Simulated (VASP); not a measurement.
# TiRe (P4/mmm) in VASP: a series of runs

The runs below take TiRe through single point, with r2SCAN.

Program: VASP 6.6.1. These are calculated values, not measurements. Logs are shortened: lines on timing, memory, paths and dates and some standing lists are left out, and cuts for length are marked.

## (1) The cell of the first run

The structure is tetragonal, space group P4/mmm (No. 123). Conventional cell: a = 2.869 Å, b = 2.869 Å, c = 2.993 Å, α = 90.00°, β = 90.00°, γ = 90.00°. Ti (site symmetry 4/mmm) has 8 Re at 2.52 Å and 6 Ti at 2.87 to 2.99 Å within 3.3 Å. Re (site symmetry 4/mmm) has 8 Ti at 2.52 Å and 6 Re at 2.87 to 2.99 Å within 3.3 Å.

## (2) Single point, r2SCAN (strain -0.080 along x and y, -0.040 along z)

The input, POSCAR:

```
TiRe
1.0
    2.8685600000      0.0000000000      0.0000000000
    0.0000000000      2.8685600000      0.0000000000
    0.0000000000      0.0000000000      2.9932800000
Ti Re
1 1
Direct
    0.5000000000      0.5000000000      0.5000000000
    0.0000000000      0.0000000000      0.0000000000
```

The input, INCAR.step1:

```
PREC = Accurate
ENCUT = 520
ISMEAR = 0
SIGMA = 0.15
LREAL = False
LASPH = True
NELM = 80
NBANDS = 16
GGA = PE
ALGO = Normal
EDIFF = 1E-4
LWAVE = True
LCHARG = False
```

The input, INCAR.step2:

```
PREC = Accurate
ENCUT = 520
EDIFF = 1E-6
ISMEAR = 0
SIGMA = 0.15
LREAL = False
LASPH = True
NELM = 80
ALGO = Normal
ISIF = 2
LWAVE = False
LCHARG = False
METAGGA = R2SCAN
LMIXTAU = True
NBANDS = 16
ISTART = 1
```

The input, KPOINTS:

```
Automatic mesh
0
Gamma
  16 16 16
```

Potentials or basis: VASP PAW PBE potentials, release 64 (Ti_sv, Re).

Launch:

```sh
$ cat potpaw_PBE.64/Ti_sv/POTCAR potpaw_PBE.64/Re/POTCAR > POTCAR
$ cp INCAR.step1 INCAR
$ mpirun -np 1 vasp_std > vasp.out
$ cp INCAR.step2 INCAR
$ mpirun -np 1 vasp_std > vasp.out
```

OUTCAR:

```text
PREC = Accurate
   ENCUT = 520
   EDIFF = 1E-6
   ISMEAR = 0
   LREAL = False
   LASPH = True
   NELM = 80
   ISIF = 2
   METAGGA = R2SCAN
   ISTART = 1

 ion  position               nearest neighbor table
   1  0.500  0.500  0.500-   2 2.52   2 2.52   2 2.52   2 2.52   2 2.52   2 2.52   2 2.52   2 2.52

   2  0.000  0.000  0.000-   1 2.52   1 2.52   1 2.52   1 2.52   1 2.52   1 2.52   1 2.52   1 2.52

  LATTYP: Found a simple tetragonal cell.
 ALAT       =     2.8685600000
 C/A-ratio  =     1.0434782609

  Lattice vectors:

 A1 = (   2.8685600000,   0.0000000000,   0.0000000000)
 A2 = (   0.0000000000,   2.8685600000,   0.0000000000)
 A3 = (   0.0000000000,   0.0000000000,   2.9932800000)

Analysis of symmetry for initial positions (statically):
=====================================================================
 Subroutine PRICEL returns:
 Original cell was already a primitive cell.

 Routine SETGRP: Setting up the symmetry group for a
 simple tetragonal supercell.

 Subroutine GETGRP returns: Found 16 space group operations
 (whereof 16 operations were pure point group operations)
 out of a pool of 16 trial point group operations.

The static configuration has the point symmetry D_4h.

Analysis of symmetry for dynamics (positions and initial velocities):
=====================================================================
 Subroutine PRICEL returns:
 Original cell was already a primitive cell.

 Routine SETGRP: Setting up the symmetry group for a
 simple tetragonal supercell.

 Subroutine GETGRP returns: Found 16 space group operations
 (whereof 16 operations were pure point group operations)
 out of a pool of 16 trial point group operations.

The dynamic configuration has the point symmetry D_4h.

 Subroutine INISYM returns: Found 16 space group operations
 (whereof 16 operations are pure point group operations),
 and found     1 'primitive' translations

----------------------------------------------------------------------------------------

                                     Primitive cell

  volume of cell :      24.6306

  direct lattice vectors                    reciprocal lattice vectors
     2.868560000  0.000000000  0.000000000     0.348606967  0.000000000  0.000000000
     0.000000000  2.868560000  0.000000000     0.000000000  0.348606967  0.000000000
     0.000000000  0.000000000  2.993280000     0.000000000  0.000000000  0.334081676

  length of vectors
     2.868560000  2.868560000  2.993280000     0.348606967  0.348606967  0.334081676

  position of ions in fractional coordinates (direct lattice)
     0.500000000  0.500000000  0.500000000
     0.000000000  0.000000000  0.000000000

  ion indices of the primitive-cell ions
   primitive index   ion index
                 1           1
                 2           2

----------------------------------------------------------------------------------------

 KPOINTS: Automatic mesh

Automatic generation of k-mesh.
 Grid dimensions read from file:
 generate k-points for:   16   16   16

 Generating k-lattice:

  Cartesian coordinates                     Fractional coordinates (reciprocal lattice)
     0.021787935  0.000000000  0.000000000     0.062500000  0.000000000  0.000000000
     0.000000000  0.021787935  0.000000000     0.000000000  0.062500000  0.000000000
     0.000000000  0.000000000  0.020880105     0.000000000  0.000000000  0.062500000

  Length of vectors
     0.021787935  0.021787935  0.020880105

  Shift w.r.t. Gamma in fractional coordinates (k-lattice)
     0.000000000  0.000000000  0.000000000

 Subroutine IBZKPT returns following result:
 ===========================================

 Found    405 irreducible k-points:

 Following reciprocal coordinates:
            Coordinates               Weight
  0.000000  0.000000  0.000000      1.000000
  0.062500  0.000000  0.000000      4.000000
  0.125000  0.000000  0.000000      4.000000
  0.187500  0.000000  0.000000      4.000000
  0.250000  0.000000  0.000000      4.000000
  0.312500  0.000000  0.000000      4.000000
[... 16 lines left out ...]
  0.437500  0.125000  0.000000      8.000000
  0.500000  0.125000  0.000000      4.000000
 [... further k-points ...]
   k-points           NKPTS =    405   k-points in BZ     NKDIM =    405   number of bands    NBANDS=     16
   number of dos      NEDOS =    301   number of ions     NIONS =      2
   total plane-waves  NPLWV =  13824
   dimension x,y,z NGX =    24 NGY =   24 NGZ =   24
   dimension x,y,z NGXF=    48 NGYF=   48 NGZF=   48
   ions per type =               1   1
   NGX,Y,Z   is equivalent  to a cutoff of  13.91, 13.91, 13.33 a.u.
   NGXF,Y,Z  is equivalent  to a cutoff of  27.82, 27.82, 26.66 a.u.
 SYSTEM =  unknown system
   PREC   = accura    normal or accurate (medium, high low for compatibility)
   ISTART =      1    job   : 0-new  1-cont  2-samecut
   ICHARG =      0    charge: 1-file 2-atom 10-const
   ISPIN  =      1    spin polarized calculation?
   LNONCOLLINEAR =      F non collinear calculations
   LSORBIT =      F    spin-orbit coupling
   LASPH  =      T    aspherical Exc in radial PAW
   ENCUT  =  520.0 eV  38.22 Ry    6.18 a.u.   5.33  5.33  5.57*2*pi/ulx,y,z
   NELM   =     80;   NELMIN=  2; NELMDL=  0     # of ELM steps
   EDIFF  = 0.1E-05   stopping-criterion for ELM
   LREAL  =      F    real-space projection
   EDIFFG = 0.1E-04   stopping-criterion for IOM
   NSW    =      0    number of steps for IOM
   IBRION =     -1    ionic relax: 0-MD 1-quasi-New 2-CG
   NFREE  =      0    steps in history (QN), initial steepest desc. (CG)
   ISIF   =      2    stress and relaxation
   ISYM   =      2    0-nonsym 1-usesym 2-fastsym
   POTIM  = 0.5000    time-step for ionic-motion
   TEBEG  =    0.0;   TEEND  =   0.0 temperature during run
   PSTRESS=    0.0 pullay stress
   NELECT =      19.0000    total number of electrons
   NUPDOWN=      -1.0000    fix difference up-down
   EMIN   =  10.00;   EMAX   =-10.00  energy-range for DOS
   EFERMI =   0.00;   METHOD = LEGACY
   ISMEAR =     0;   SIGMA  =   0.15  broadening in eV -4-tet -1-fermi 0-gaus
   EFERMI_NEDOS =   21; number of points for ismear=-14 and -15
   IALGO  =     38    algorithm
   IMIX   =      4    mixing-type and parameters
     AMIX     =   0.40;   BMIX     =  1.00
     AMIX_MAG =   1.60;   BMIX_MAG =  1.00
  volume/ion in A,a.u.               =      12.32        83.11
  Fermi-wavevector in a.u.,A,eV,Ry     =   1.501416  2.837264 30.670922  2.254249
  Thomas-Fermi vector in A             =   2.612789
   LORBIT       =      0    0 simple, 1 ext, 2 COOP (PROOUT), +10 PAW based schemes
   METAGGA = R2SCAN    functional components
   LHFCALC =     F    Hartree Fock is set to
   AEXX    =    0.0000 exact exchange contribution
   IVDW    =     0    specifies the selected vdW correction
   LEPSILON=     F    determine dielectric tensor
   LRPA    =     F    only Hartree local field effects (RPA)
 non-spin polarized calculation
 Gauss-broadening in eV      SIGMA  =   0.15
  energy-cutoff  :      520.00
  volume of cell :       24.63
 maximum number of plane-waves:       680
 NGX is ok and might be reduce to    24
   NGX = 11   NGY = 11   NGZ = 11

 number of electron      19.0000000 magnetization

 Free energy of the ion-electron system (eV)
  ---------------------------------------------------
  ext. energy  EPLUGINS =         0.00000000
  ---------------------------------------------------
  free energy    TOTEN  =       -65.26524580 eV

  energy without entropy =      -65.25325975  energy(sigma->0) =      -65.25925278

 E-fermi :  10.7615     XC(G=0): -15.2533

 val. band max:       10.7534807269   @ k =   0.3750   0.3125   0.0000
 cond. band min:      10.7629339965   @ k =   0.1250   0.0625   0.4375
 fundamental gap:      0.0094532696
 Fermi energy:        10.7615345467

 k-point     1 :       0.0000    0.0000    0.0000
  band No.  band energies     occupation
      1     -47.2308      2.00000
      2     -22.3868      2.00000
      3     -22.3033      2.00000
      4     -22.3033      2.00000
      5       1.8813      2.00000
      6       4.7214      2.00000
[... 8 lines left out ...]
     15      17.0551      0.00000
     16      21.7899      0.00000

 k-point     2 :       0.0625    0.0000    0.0000
  band No.  band energies     occupation
      1     -47.2279      2.00000
      2     -22.3871      2.00000
      3     -22.3254      2.00000
      4     -22.3032      2.00000
      5       1.9976      2.00000
      6       4.7891      2.00000
[... 8 lines left out ...]
     15      16.9717      0.00000
     16      22.2816      0.00000

 k-point     3 :       0.1250    0.0000    0.0000
  band No.  band energies     occupation
      1     -47.2196      2.00000
      2     -22.3880      2.00000
      3     -22.3880      2.00000
      4     -22.3031      2.00000
      5       2.3356      2.00000
      6       4.9708      2.00000
[... 8 lines left out ...]
     15      16.7289      0.00000
     16      22.0201      0.00000

 k-point     4 :       0.1875    0.0000    0.0000
  band No.  band energies     occupation
      1     -47.2072      2.00000
      2     -22.4807      2.00000
      3     -22.3894      2.00000
      4     -22.3028      2.00000
      5       2.8622      2.00000
      6       5.2539      2.00000
[... 8 lines left out ...]
     15      16.3483      0.00000
     16      20.9036      0.00000
[... 324 lines left out ...]
 k-point    22 :       0.3750    0.1250    0.0000
  band No.  band energies     occupation
      1     -47.1592      2.00000
      2     -22.7644      2.00000
      3     -22.3858      2.00000
      4     -22.3651      2.00000
      5       5.1014      2.00000
      6       6.7179      2.00000
[... 8 lines left out ...]
     15      15.7713      0.00000
     16      18.2616      0.00000

 k-point    23 :       0.4375    0.1250    0.0000
  band No.  band energies     occupation
      1     -47.1515      2.00000
      2     -22.8203      2.00000
      3     -22.3855      2.00000
      4     -22.3631      2.00000
      5       5.5497      2.00000
      6       7.1203      2.00000
[... 8 lines left out ...]
     15      16.1062      0.00000
     16      17.3559      0.00000

 k-point    24 :       0.5000    0.1250    0.0000
  band No.  band energies     occupation
      1     -47.1488      2.00000
      2     -22.8399      2.00000
      3     -22.3854      2.00000
      4     -22.3623      2.00000
      5       5.7231      2.00000
      6       7.4097      2.00000
[... 8 lines left out ...]
     15      16.3642      0.00000
     16      16.8908      0.00000

 [... further k-points ...]

------------------------ aborting loop because EDIFF is reached ----------------------------------------

  FORCE on cell =-STRESS in cart. coord.  units (eV):
  Direction    XX          YY          ZZ          XY          YZ          ZX
  --------------------------------------------------------------------------------------
  -------------------------------------------------------------------------------------
  Total       11.7429527     11.7429527      9.4955790      0.0000000      0.0000000      0.0000000
  in kB      763.8580718    763.8580718    617.6704346      0.0000000      0.0000000      0.0000000
  external PRESSURE =     715.1288594 kB  Pullay stress =       0.0000000 kB

 VOLUME and BASIS-vectors are now :
 -----------------------------------------------------------------------------
  energy-cutoff  :      520.00
  volume of cell :       24.63
      direct lattice vectors                 reciprocal lattice vectors
     2.868560000  0.000000000  0.000000000     0.348606967  0.000000000  0.000000000
     0.000000000  2.868560000  0.000000000     0.000000000  0.348606967  0.000000000
     0.000000000  0.000000000  2.993280000     0.000000000  0.000000000  0.334081676

 POSITION                                       TOTAL-FORCE (eV/Angst)
 -----------------------------------------------------------------------------------
      1.43428      1.43428      1.49664         0.000000      0.000000      0.000000
      0.00000      0.00000      0.00000         0.000000      0.000000      0.000000
 -----------------------------------------------------------------------------------
    total drift:                                0.000000      0.000000     -0.000000

  FREE ENERGIE OF THE ION-ELECTRON SYSTEM (eV)
  ---------------------------------------------------
  free  energy   TOTEN  =       -65.2652458019 eV

  energy  without entropy=      -65.2532597514  energy(sigma->0) =      -65.25925278
```

It took 19 min on 1 thread of Oxide Virtual Turin-like, shared host; peak memory 0.26 GiB.

What came out:

```
Free energy            : -65.2652 eV
Pressure               : 71.5 GPa
Band gap on the k mesh : zero (an odd number of electrons rules out a gap without spin polarisation)
```

Levels at points of the mesh, in eV from the Fermi level:
| k point | band 7 | band 8 | band 9 | band 10 | band 11 | band 12 | band 13 | band 14 |
| --- | --- | --- | --- | --- | --- | --- | --- | --- |
| (0.00, 0.00, 0.00) | -5.93 | -0.45 | -0.45 | 0.15 | 3.34 | 4.06 | 6.14 | 6.29 |
| (0.50, 0.00, 0.00) | -2.71 | -0.88 | -0.61 | -0.39 | 1.35 | 1.72 | 1.75 | 3.23 |
| (0.50, 0.50, 0.00) | -3.42 | -3.42 | 2.79 | 2.79 | 3.87 | 4.36 | 4.45 | 4.98 |
| (0.00, 0.00, 0.50) | -2.99 | -0.73 | -0.21 | -0.21 | 1.85 | 1.85 | 2.06 | 3.46 |
| (0.50, 0.00, 0.50) | -2.79 | -2.70 | 2.33 | 2.35 | 2.82 | 3.70 | 4.11 | 4.82 |
| (0.50, 0.50, 0.50) | -3.20 | -1.16 | -0.85 | -0.85 | 3.96 | 4.52 | 4.78 | 5.07 |

Caveat: the cell differs from its parent crystal (strain -0.080 along x and y, -0.040 along z); the cell stands under pressure; the PAW data sets were made with another functional, which shifts forces and pressure a little; spin-orbit coupling is left out, which moves the levels of the heavy elements.

## (3) Single point, r2SCAN (strain -0.080 along x and y, +0.000 along z)

POSCAR: that of step 2 with these lines changed.

```diff
@@ -4,3 +4,3 @@
     0.0000000000      2.8685600000      0.0000000000
-    0.0000000000      0.0000000000      2.9932800000
+    0.0000000000      0.0000000000      3.1180000000
 Ti Re
```

The input, INCAR.step1:

```
PREC = Accurate ; ENCUT = 520
ISMEAR = 0 ; SIGMA = 0.15
LREAL = F ; LASPH = T
NELM = 60 ; NBANDS = 16
GGA = PE ; ALGO = Normal
EDIFF = 1E-4 ; LWAVE = T
LCHARG = F
```

The input, INCAR.step2:

```
PREC = Accurate ; ENCUT = 520
EDIFF = 1E-7 ; ISMEAR = 0
SIGMA = 0.15 ; LREAL = F
LASPH = T ; NELM = 60
ALGO = Normal ; ISIF = 2
LWAVE = F ; LCHARG = T
METAGGA = R2SCAN ; LMIXTAU = T
LELF = T ; LVHAR = T
NBANDS = 16 ; ISTART = 1
```

The input, KPOINTS:

```
regular mesh
0
Gamma
  16 16 16
```

Potentials or basis: VASP PAW PBE potentials, release 64 (Ti_sv, Re).

Launch:

```sh
$ cat potpaw_PBE.64/Ti_sv/POTCAR potpaw_PBE.64/Re/POTCAR > POTCAR
$ cp INCAR.step1 INCAR
$ mpirun -np 1 vasp_std > vasp.out
$ cp INCAR.step2 INCAR
$ mpirun -np 1 vasp_std > vasp.out
```

It took 17 min on 1 thread of Oxide Virtual Turin-like, shared host; peak memory 0.27 GiB.

The run converged. Its results:

```yaml
Free_energy: -65.5789 eV
Pressure: 53.2 GPa
Band_gap_on_the_k_mesh: zero (an odd number of electrons rules out a gap without spin polarisation)
```

Stress tensor (GPa, compression positive):
```
61.33  0.00  0.00
 0.00 61.33  0.00
 0.00  0.00 36.86
```

Levels at points of the mesh, in eV from the Fermi level:
```csv
k point,band 8,band 9,band 10,band 11,band 12,band 13
"(0.00, 0.00, 0.00)",-0.51,-0.51,0.57,2.89,4.16,5.77
"(0.50, 0.00, 0.00)",-1.18,-0.42,-0.26,1.06,1.61,1.81
"(0.50, 0.50, 0.00)",-3.56,2.81,2.81,4.16,4.45,4.63
"(0.00, 0.00, 0.50)",-0.65,0.04,0.04,1.99,1.99,2.21
"(0.50, 0.00, 0.50)",-2.25,1.96,2.01,2.13,3.20,4.14
"(0.50, 0.50, 0.50)",-1.30,-0.75,-0.75,3.45,4.43,4.56
```

Caveat: the cell differs from its parent crystal (strain -0.080 along x and y, +0.000 along z); the cell stands under pressure; the PAW data sets were made with another functional, which shifts forces and pressure a little; spin-orbit coupling is left out, which moves the levels of the heavy elements.

(Part 1 of 2 ends here.)
